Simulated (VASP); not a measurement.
From VASP inputs to the unnamed code: CaHN (strained database structure)

INCAR

```
ISIF = 2
NELM = 120
EDIFF = 1E-7
SIGMA = 0.02
PREC = Accurate
NBANDS = 15
LCHARG = .FALSE.
NSW = 0
LREAL = .FALSE.
GGA = PE
ISMEAR = -1
ENCUT = 520
LWAVE = .FALSE.
LASPH = .TRUE.
IBRION = -1
```

KPOINTS

```
KPOINTS created by Atomic Simulation Environment
0
Gamma
10 10 10
0 0 0
```

KPOINTS_OPT

```
special points
9
Reciprocal
0.0000000000 0.0000000000 0.0000000000 1
0.0000000000 0.0000000000 0.5000000000 1
0.2500000000 0.2500000000 0.2500000000 1
0.0000000000 0.5000000000 0.0000000000 1
0.5000000000 0.5000000000 -0.5000000000 1
0.3469015169 0.6530984831 -0.3469015169 1
-0.3469015169 0.3469015169 0.3469015169 1
-0.1938030337 0.1938030337 0.5000000000 1
0.5000000000 0.5000000000 -0.1938030337 1
```

POSCAR

```
Ca H  N
 1.0000000000000000
    -1.7612453025999999    1.6964314755000001    2.8289453934000002
     1.7612453025999999   -1.6964314755000001    2.8289453934000002
     1.7612453025999999    1.6964314755000001   -2.8289453934000002
 Ca  H   N
   1   1   1
Cartesian
  0.0000000000000000 -0.0000000000000000  0.2967939936294464
 -0.0000000000000000 -0.0000000000000001  3.6193725786276385
  0.0000000000000000  0.0000000000000001  2.5904134904537011
```

VASP ran with the recommended PBE PAW datasets (16 valence electrons in the cell).

Problem. Translate these files to an unnamed-code input.

Solution. 

```yaml
crystal:
  lattice:
    - [-1.7612453026, 1.6964314755, 2.8289453934]
    - [1.7612453026, -1.6964314755, 2.8289453934]
    - [1.7612453026, 1.6964314755, -2.8289453934]
  atoms:
    - { symbol: Ca, position: [0.0524566494, 0.0524566494, 0.0] }
    - { symbol: H, position: [0.639703507, 0.639703507, 0.0] }
    - { symbol: "N", position: [0.4578408435, 0.4578408435, 0.0] }
kpoints:
  mp_grid: { grid: [10, 10, 10] }
  band_path:
    path:
      - [0.0, 0.0, 0.0]
      - [0.0, 0.0, 0.5]
      - [0.25, 0.25, 0.25]
      - [0.0, 0.5, 0.0]
      - [0.5, 0.5, -0.5]
      - [0.3469015169, 0.6530984831, -0.3469015169]
      - [-0.3469015169, 0.3469015169, 0.3469015169]
      - [-0.1938030337, 0.1938030337, 0.5]
      - [0.5, 0.5, -0.1938030337]
    npoints: 1
hamiltonian:
  xc: pbe
scf:
  occupations: { method: fermi_dirac, width: 0.02 }
  n_extra_bands: 4
output:
  forces: true
  stress: true
  eigenvalues: true
```

Other inputs would serve too.

```csv
,VASP,unnamed code
gap between bands v and c,2.19 eV,2.19 eV
least direct gap,2.19 eV,2.19 eV
pressure,5.3 GPa,5.0 GPa
largest force,0.29 eV/Å,0.27 eV/Å
```

Datasets and cutoffs are each program's own. VASP's cell holds 16 valence electrons and the unnamed code's 16. The unnamed code's stress includes a Pulay correction; VASP's doesn't.

Timing: the PBE single point behind this (3 atoms in its input) needed 60 s (wall time) on one MPI rank of Intel Xeon Platinum 8488C. The command was `mpirun -np 1 vasp_std`. The host was shared, so the time is rough.
